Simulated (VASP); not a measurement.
# FeCO3 (R-3c) in VASP: single point with r2SCAN+U

Aim: the single point of FeCO3 with r2SCAN+U.

Program: VASP 6.6.1. These are calculated values, not measurements. Logs are shortened: lines on timing, memory, paths and dates and some standing lists are left out, and cuts for length are marked.

### 1 Starting point

It takes space group R-3c (No. 167, trigonal). The conventional cell has a = 4.422 Å, b = 4.422 Å, c = 12.784 Å, α = 90.00°, β = 90.00°, γ = 120.00°. Fe (site symmetry -3) has 6 O at 1.91 Å as nearest neighbours. C (site symmetry 32) has 3 O at 1.28 Å as nearest neighbours. Around O (site symmetry 2) lie 1 C at 1.28 Å.

### 2 Single point, r2SCAN+U

POSCAR reads:

```
FeCO3
1.0
    2.2111341000      1.2765986500      4.2614926000
   -2.2111341000      1.2765986500      4.2614926000
    0.0000000000     -2.5531973000      4.2614926000
Fe C O
2 2 6
Direct
    0.0000000000      0.0000000000      0.0000000000
    0.5000000000      0.5000000000      0.5000000000
    0.2500000000      0.2500000000      0.2500000000
    0.7500000000      0.7500000000      0.7500000000
    0.5390000000      0.9610000000      0.2500000000
    0.2500000000      0.5390000000      0.9610000000
    0.9610000000      0.2500000000      0.5390000000
    0.4610000000      0.0390000000      0.7500000000
    0.7500000000      0.4610000000      0.0390000000
    0.0390000000      0.7500000000      0.4610000000
```

INCAR.step1 reads:

```
SYSTEM = FeCO3
PREC     = Accurate       ! precision mode
ENCUT    = 520            ! plane-wave cutoff, eV
ISMEAR   = -5             ! smearing method
SIGMA    = 0.2256         ! smearing width, eV
LREAL    = .False.        ! projectors in reciprocal space
LASPH    = .True.         ! aspherical terms in the spheres
NELM     = 150            ! most SCF steps
LMAXMIX  = 4              ! l up to which the mixer works
LDAU     = .True.         ! DFT+U
LDAUTYPE = 2            
LDAUL    = 2 -1 -1        ! shell
LDAUU    = 1.69 0 0       ! U, eV
LDAUJ    = 0 0 0        
NBANDS   = 41             ! bands
GGA      = PE             ! functional
ALGO     = Normal         ! electronic algorithm
EDIFF    = 1E-4           ! SCF threshold, eV
LWAVE    = .True.         ! write WAVECAR
LCHARG   = .False.        ! write CHGCAR
```

INCAR.step2 reads:

```
SYSTEM = FeCO3
PREC     = Accurate       ! precision mode
ENCUT    = 520            ! plane-wave cutoff, eV
EDIFF    = 1E-6           ! SCF threshold, eV
ISMEAR   = 1              ! smearing method
SIGMA    = 0.2256         ! smearing width, eV
LREAL    = .False.        ! projectors in reciprocal space
LASPH    = .True.         ! aspherical terms in the spheres
NELM     = 150            ! most SCF steps
ALGO     = Normal         ! electronic algorithm
ISIF     = 2              ! what is computed and relaxed
LWAVE    = .False.        ! write WAVECAR
LCHARG   = .False.        ! write CHGCAR
LMAXMIX  = 4              ! l up to which the mixer works
LDAU     = .True.         ! DFT+U
LDAUTYPE = 2            
LDAUL    = 2 -1 -1        ! shell
LDAUU    = 1.69 0 0       ! U, eV
LDAUJ    = 0 0 0        
LDAUPRINT= 1            
METAGGA  = R2SCAN         ! meta-GGA
LMIXTAU  = .True.       
LORBIT   = 10             ! projections on sites
NBANDS   = 41             ! bands
ISTART   = 1
```

KPOINTS reads:

```
regular mesh
0
Gamma
  7 7 7
  0 0 0
```

Potentials or basis: VASP PAW PBE potentials, release 64 (Fe, C, O).

On the command line:

```bash
$ cat potpaw_PBE.64/Fe/POTCAR potpaw_PBE.64/C/POTCAR potpaw_PBE.64/O/POTCAR > POTCAR
$ cp INCAR.step1 INCAR
$ mpirun -np 1 vasp_std > vasp.out
$ cp INCAR.step2 INCAR
$ mpirun -np 1 vasp_std > vasp.out
```

OUTCAR:

```text
SYSTEM = FeCO3
   PREC = Accurate
   ENCUT = 520
   EDIFF = 1E-6
   ISMEAR = 1
   LREAL = .False.
   LASPH = .True.
   NELM = 150
   ISIF = 2
   METAGGA = R2SCAN
   LORBIT = 10
   ISTART = 1

 ion  position               nearest neighbor table
   1  0.000  0.000  0.000-   7 1.91  10 1.91   8 1.91   5 1.91   9 1.91   6 1.91
   2  0.500  0.500  0.500-   6 1.91   9 1.91   8 1.91   5 1.91   7 1.91  10 1.91
   3  0.250  0.250  0.250-   6 1.28   7 1.28   5 1.28
   4  0.750  0.750  0.750-   9 1.28  10 1.28   8 1.28
   5  0.539  0.961  0.250-   3 1.28   2 1.91   1 1.91
   6  0.250  0.539  0.961-   3 1.28   2 1.91   1 1.91
   7  0.961  0.250  0.539-   3 1.28   1 1.91   2 1.91
   8  0.461  0.039  0.750-   4 1.28   2 1.91   1 1.91
   9  0.750  0.461  0.039-   4 1.28   2 1.91   1 1.91
  10  0.039  0.750  0.461-   4 1.28   1 1.91   2 1.91

  LATTYP: Found a trigonal (rhomboedric) cell.
 ALAT       =     4.9678101112
 COS(alpha) =     0.6037856633

  Lattice vectors:

 A1 = (   2.2111341000,   1.2765986500,   4.2614926000)
 A2 = (  -2.2111341000,   1.2765986500,   4.2614926000)
 A3 = (   0.0000000000,  -2.5531973000,   4.2614926000)

Analysis of symmetry for initial positions (statically):
=====================================================================
 Subroutine PRICEL returns:
 Original cell was already a primitive cell.

 Routine SETGRP: Setting up the symmetry group for a
 trigonal (rhombohedral) supercell.

 Subroutine GETGRP returns: Found 12 space group operations
 (whereof  6 operations were pure point group operations)
 out of a pool of 12 trial point group operations.

The static configuration has the point symmetry S_6 .
 The point group associated with its full space group is D_3d.

Analysis of symmetry for dynamics (positions and initial velocities):
=====================================================================
 Subroutine PRICEL returns:
 Original cell was already a primitive cell.

 Routine SETGRP: Setting up the symmetry group for a
 trigonal (rhombohedral) supercell.

 Subroutine GETGRP returns: Found 12 space group operations
 (whereof  6 operations were pure point group operations)
 out of a pool of 12 trial point group operations.

The dynamic configuration has the point symmetry S_6 .
 The point group associated with its full space group is D_3d.

 Subroutine INISYM returns: Found 12 space group operations
 (whereof  6 operations are pure point group operations),
 and found     1 'primitive' translations

----------------------------------------------------------------------------------------

                                     Primitive cell

  volume of cell :      72.1743

  direct lattice vectors                    reciprocal lattice vectors
     2.211134100  1.276598650  4.261492600     0.226128302  0.130555258  0.078219855
    -2.211134100  1.276598650  4.261492600    -0.226128302  0.130555258  0.078219855
     0.000000000 -2.553197300  4.261492600     0.000000000 -0.261110517  0.078219855

  length of vectors
     4.967810111  4.967810111  4.967809943     0.272574816  0.272574816  0.272574848

  position of ions in fractional coordinates (direct lattice)
     0.000000000  0.000000000  0.000000000
     0.500000000  0.500000000  0.500000000
     0.250000000  0.250000000  0.250000000
     0.750000000  0.750000000  0.750000000
     0.539000000  0.961000000  0.250000000
     0.250000000  0.539000000  0.961000000
     0.961000000  0.250000000  0.539000000
[... 148 lines left out ...]
 -0.1471 -0.0000 -0.0000  0.4631  0.2974
  0.0000 -0.1471 -0.0000  0.2974  0.7078

 occupancies and eigenvectors

  o =  0.2318  v = -0.5126 -0.8203 -0.0000  0.0000 -0.2536  0.0000  0.0000  0.0000  0.0000  0.0000      0.0000  0.0000  0.0000  0.0000  0.0000  0.0000  0.0000  0.0000  0.0000  0.0000
  o =  0.2318  v =  0.0000  0.0000  0.0000  0.0000  0.0000 -0.5126 -0.8203 -0.0000  0.0000 -0.2536      0.0000  0.0000  0.0000  0.0000  0.0000  0.0000  0.0000  0.0000  0.0000  0.0000
  o =  0.2318  v = -0.2536 -0.0000  0.0000 -0.8203  0.5126  0.0000  0.0000  0.0000  0.0000  0.0000      0.0000  0.0000  0.0000  0.0000  0.0000  0.0000  0.0000  0.0000  0.0000  0.0000
  o =  0.2318  v =  0.0000  0.0000  0.0000  0.0000  0.0000 -0.2536 -0.0000  0.0000 -0.8203  0.5126      0.0000  0.0000  0.0000  0.0000  0.0000  0.0000  0.0000  0.0000  0.0000  0.0000
  o =  0.9384  v =  0.0000  0.0000  0.0000  0.0000  0.0000 -0.0000  0.0001 -1.0000 -0.0001 -0.0002      0.0000  0.0000  0.0000  0.0000  0.0000  0.0000  0.0000  0.0000  0.0000  0.0000
  o =  0.9384  v = -0.0000  0.0001 -1.0000 -0.0001 -0.0002  0.0000  0.0000  0.0000  0.0000  0.0000      0.0000  0.0000  0.0000  0.0000  0.0000  0.0000  0.0000  0.0000  0.0000  0.0000
  o =  0.9391  v =  0.7353 -0.5719 -0.0001 -0.0001  0.3637  0.0000  0.0000  0.0000  0.0000  0.0000      0.0000  0.0000  0.0000  0.0000  0.0000  0.0000  0.0000  0.0000  0.0000  0.0000
  o =  0.9391  v =  0.0000  0.0000  0.0000  0.0000  0.0000  0.7353 -0.5719 -0.0001 -0.0001  0.3637      0.0000  0.0000  0.0000  0.0000  0.0000  0.0000  0.0000  0.0000  0.0000  0.0000
  o =  0.9391  v =  0.0000  0.0000  0.0000  0.0000  0.0000  0.3637  0.0001  0.0002 -0.5719 -0.7353      0.0000  0.0000  0.0000  0.0000  0.0000  0.0000  0.0000  0.0000  0.0000  0.0000
  o =  0.9391  v =  0.3637  0.0001  0.0002 -0.5719 -0.7353  0.0000  0.0000  0.0000  0.0000  0.0000      0.0000  0.0000  0.0000  0.0000  0.0000  0.0000  0.0000  0.0000  0.0000  0.0000

atom =   2  type =  1  l = 2

 onsite density matrix

spin component  1

  0.7078  0.2974  0.0000 -0.1471 -0.0000
  0.2974  0.4631  0.0000  0.0000 -0.1471
  0.0000  0.0000  0.9384  0.0000 -0.0000
 -0.1471  0.0000  0.0000  0.4631 -0.2974
 -0.0000 -0.1471 -0.0000 -0.2974  0.7078

spin component  2

  0.7078  0.2974  0.0000 -0.1471 -0.0000
  0.2974  0.4631  0.0000  0.0000 -0.1471
  0.0000  0.0000  0.9384  0.0000 -0.0000
 -0.1471  0.0000  0.0000  0.4631 -0.2974
 -0.0000 -0.1471 -0.0000 -0.2974  0.7078

 occupancies and eigenvectors

  o =  0.2318  v = -0.5126  0.8203  0.0000  0.0000  0.2536  0.0000  0.0000  0.0000  0.0000  0.0000      0.0000  0.0000  0.0000  0.0000  0.0000  0.0000  0.0000  0.0000  0.0000  0.0000
  o =  0.2318  v =  0.0000  0.0000  0.0000  0.0000  0.0000 -0.5126  0.8203  0.0000  0.0000  0.2536      0.0000  0.0000  0.0000  0.0000  0.0000  0.0000  0.0000  0.0000  0.0000  0.0000
  o =  0.2318  v = -0.2536  0.0000 -0.0000 -0.8203 -0.5126  0.0000  0.0000  0.0000  0.0000  0.0000      0.0000  0.0000  0.0000  0.0000  0.0000  0.0000  0.0000  0.0000  0.0000  0.0000
  o =  0.2318  v =  0.0000  0.0000  0.0000  0.0000  0.0000 -0.2536  0.0000 -0.0000 -0.8203 -0.5126      0.0000  0.0000  0.0000  0.0000  0.0000  0.0000  0.0000  0.0000  0.0000  0.0000
  o =  0.9384  v =  0.0000  0.0000  0.0000  0.0000  0.0000  0.0000  0.0001 -1.0000  0.0001 -0.0002      0.0000  0.0000  0.0000  0.0000  0.0000  0.0000  0.0000  0.0000  0.0000  0.0000
  o =  0.9384  v =  0.0000  0.0001 -1.0000  0.0001 -0.0002  0.0000  0.0000  0.0000  0.0000  0.0000      0.0000  0.0000  0.0000  0.0000  0.0000  0.0000  0.0000  0.0000  0.0000  0.0000
  o =  0.9391  v =  0.7353  0.5719  0.0001 -0.0001 -0.3637  0.0000  0.0000  0.0000  0.0000  0.0000      0.0000  0.0000  0.0000  0.0000  0.0000  0.0000  0.0000  0.0000  0.0000  0.0000
  o =  0.9391  v =  0.0000  0.0000  0.0000  0.0000  0.0000  0.7353  0.5719  0.0001 -0.0001 -0.3637      0.0000  0.0000  0.0000  0.0000  0.0000  0.0000  0.0000  0.0000  0.0000  0.0000
  o =  0.9391  v =  0.0000  0.0000  0.0000  0.0000  0.0000  0.3637 -0.0001 -0.0002 -0.5719  0.7353      0.0000  0.0000  0.0000  0.0000  0.0000  0.0000  0.0000  0.0000  0.0000  0.0000
  o =  0.9391  v =  0.3637 -0.0001 -0.0002 -0.5719  0.7353  0.0000  0.0000  0.0000  0.0000  0.0000      0.0000  0.0000  0.0000  0.0000  0.0000  0.0000  0.0000  0.0000  0.0000  0.0000

 number of electron      59.9999988 magnetization

 Free energy of the ion-electron system (eV)
  ---------------------------------------------------
  ext. energy  EPLUGINS =         0.00000000
  ---------------------------------------------------
  free energy    TOTEN  =       -93.57252553 eV

  energy without entropy =      -93.59506616  energy(sigma->0) =      -93.58003908

 E-fermi :   6.8323     XC(G=0): -13.5154

 val. band max:        6.7268398265   @ k =  -0.2857  -0.4286   0.1429
 cond. band min:       8.8232919302   @ k =  -0.1429   0.1429   0.1429
 fundamental gap:      2.0964521037
 Fermi energy:         6.8323014494

 k-point     1 :       0.0000    0.0000    0.0000
  band No.  band energies     occupation
      1     -20.3805      2.00000
      2     -18.9696      2.00000
      3     -16.4904      2.00000
      4     -16.4904      2.00000
      5     -15.9300      2.00000
      6     -15.9300      2.00000
[... 1045 lines left out ...]
     40      18.3835      0.00000
     41      19.1310      0.00000

 [... further k-points ...]

------------------------ aborting loop because EDIFF is reached ----------------------------------------

  FORCE on cell =-STRESS in cart. coord.  units (eV):
  Direction    XX          YY          ZZ          XY          YZ          ZX
  --------------------------------------------------------------------------------------
  -------------------------------------------------------------------------------------
  Total       14.5635322     14.5635272     16.9072361     -0.0000000      0.0000000     -0.0000000
  in kB      323.2919204    323.2918100    375.3191713     -0.0000000      0.0000000     -0.0000000
  external PRESSURE =     340.6343006 kB  Pullay stress =       0.0000000 kB

 VOLUME and BASIS-vectors are now :
 -----------------------------------------------------------------------------
  energy-cutoff  :      520.00
  volume of cell :       72.17
      direct lattice vectors                 reciprocal lattice vectors
     2.211134100  1.276598650  4.261492600     0.226128302  0.130555258  0.078219855
    -2.211134100  1.276598650  4.261492600    -0.226128302  0.130555258  0.078219855
     0.000000000 -2.553197300  4.261492600     0.000000000 -0.261110517  0.078219855

 POSITION                                       TOTAL-FORCE (eV/Angst)
 -----------------------------------------------------------------------------------
      0.00000      0.00000      0.00000         0.000000      0.000000     -0.000000
      0.00000      0.00000      6.39224         0.000000      0.000000     -0.000000
      0.00000      0.00000      3.19612         0.000000      0.000000     -0.000000
      0.00000      0.00000      9.58836         0.000000      0.000000     -0.000000
     -0.93310      1.27660      7.45761        -0.400674      0.000000      0.000000
     -0.63902     -1.44639      7.45761         0.200337     -0.346994     -0.000000
      1.57212      0.16979      7.45761         0.200337      0.346994     -0.000000
      0.93310     -1.27660      5.32687         0.400674      0.000000      0.000000
      0.63902      1.44639      5.32687        -0.200337      0.346994     -0.000000
     -1.57212     -0.16979      5.32687        -0.200337     -0.346994     -0.000000
 -----------------------------------------------------------------------------------
    total drift:                                0.000000     -0.000000      0.000000

  FREE ENERGIE OF THE ION-ELECTRON SYSTEM (eV)
  ---------------------------------------------------
  free  energy   TOTEN  =       -93.5725255331 eV

  energy  without entropy=      -93.5950661589  energy(sigma->0) =      -93.58003908

 total charge

# of ion       s       p       d       tot
------------------------------------------
    1        0.382   0.633   6.522   7.537
    2        0.382   0.633   6.522   7.537
    3        0.872   1.737   0.000   2.609
    4        0.872   1.737   0.000   2.609
    5        1.572   3.695   0.000   5.267
    6        1.572   3.695   0.000   5.267
    7        1.572   3.695   0.000   5.267
    8        1.572   3.695   0.000   5.267
    9        1.572   3.695   0.000   5.267
   10        1.572   3.695   0.000   5.267
--------------------------------------------------
tot         11.940  26.910  13.044  51.894
```

Run time: 5.9 min. Hardware: 1 thread of Intel Xeon 6975P-C (Granite Rapids), shared host; peak memory 0.32 GiB.

Results:

| Item | Value |
| --- | --- |
| Free energy | -93.5725 eV |
| Pressure | 34.1 GPa |
| Largest force | 0.401 eV/Å |
| Band gap on the k mesh | 2.10 eV, indirect (least direct gap 2.24 eV) |
| Valence electrons inside the program's atomic spheres | Fe 7.54; C 2.61; O 5.27 |

Forces in eV/Å, atoms in the order of the input:
```
Fe   0.000  0.000  0.000
Fe   0.000  0.000  0.000
C    0.000  0.000  0.000
C    0.000  0.000  0.000
O   -0.401  0.000  0.000
O    0.200 -0.347  0.000
O    0.200  0.347  0.000
O    0.401  0.000  0.000
O   -0.200  0.347  0.000
O   -0.200 -0.347  0.000
```

Levels at points of the mesh, in eV from the valence-band top:
```csv
k point,band 27,band 28,band 29,band 30,band 31,band 32,band 33,band 34
"(0.00, 0.00, 0.00)",-0.74,-0.54,-0.54,-0.39,2.84,3.26,3.26,4.18
```

Eigenvalues of the final occupation matrices:
```csv
site,spin,trace,eigenvalues
site 1 d,1,3.28,0.23 0.23 0.94 0.94 0.94
site 1 d,2,3.28,0.23 0.23 0.94 0.94 0.94
site 2 d,1,3.28,0.23 0.23 0.94 0.94 0.94
site 2 d,2,3.28,0.23 0.23 0.94 0.94 0.94
```

Caveat: the pressure on the cell as given is tens of GPa; the PAW data sets were made with another functional, which shifts forces and pressure a little; an odd mesh through Γ misses points on the zone boundary, where band edges often lie.
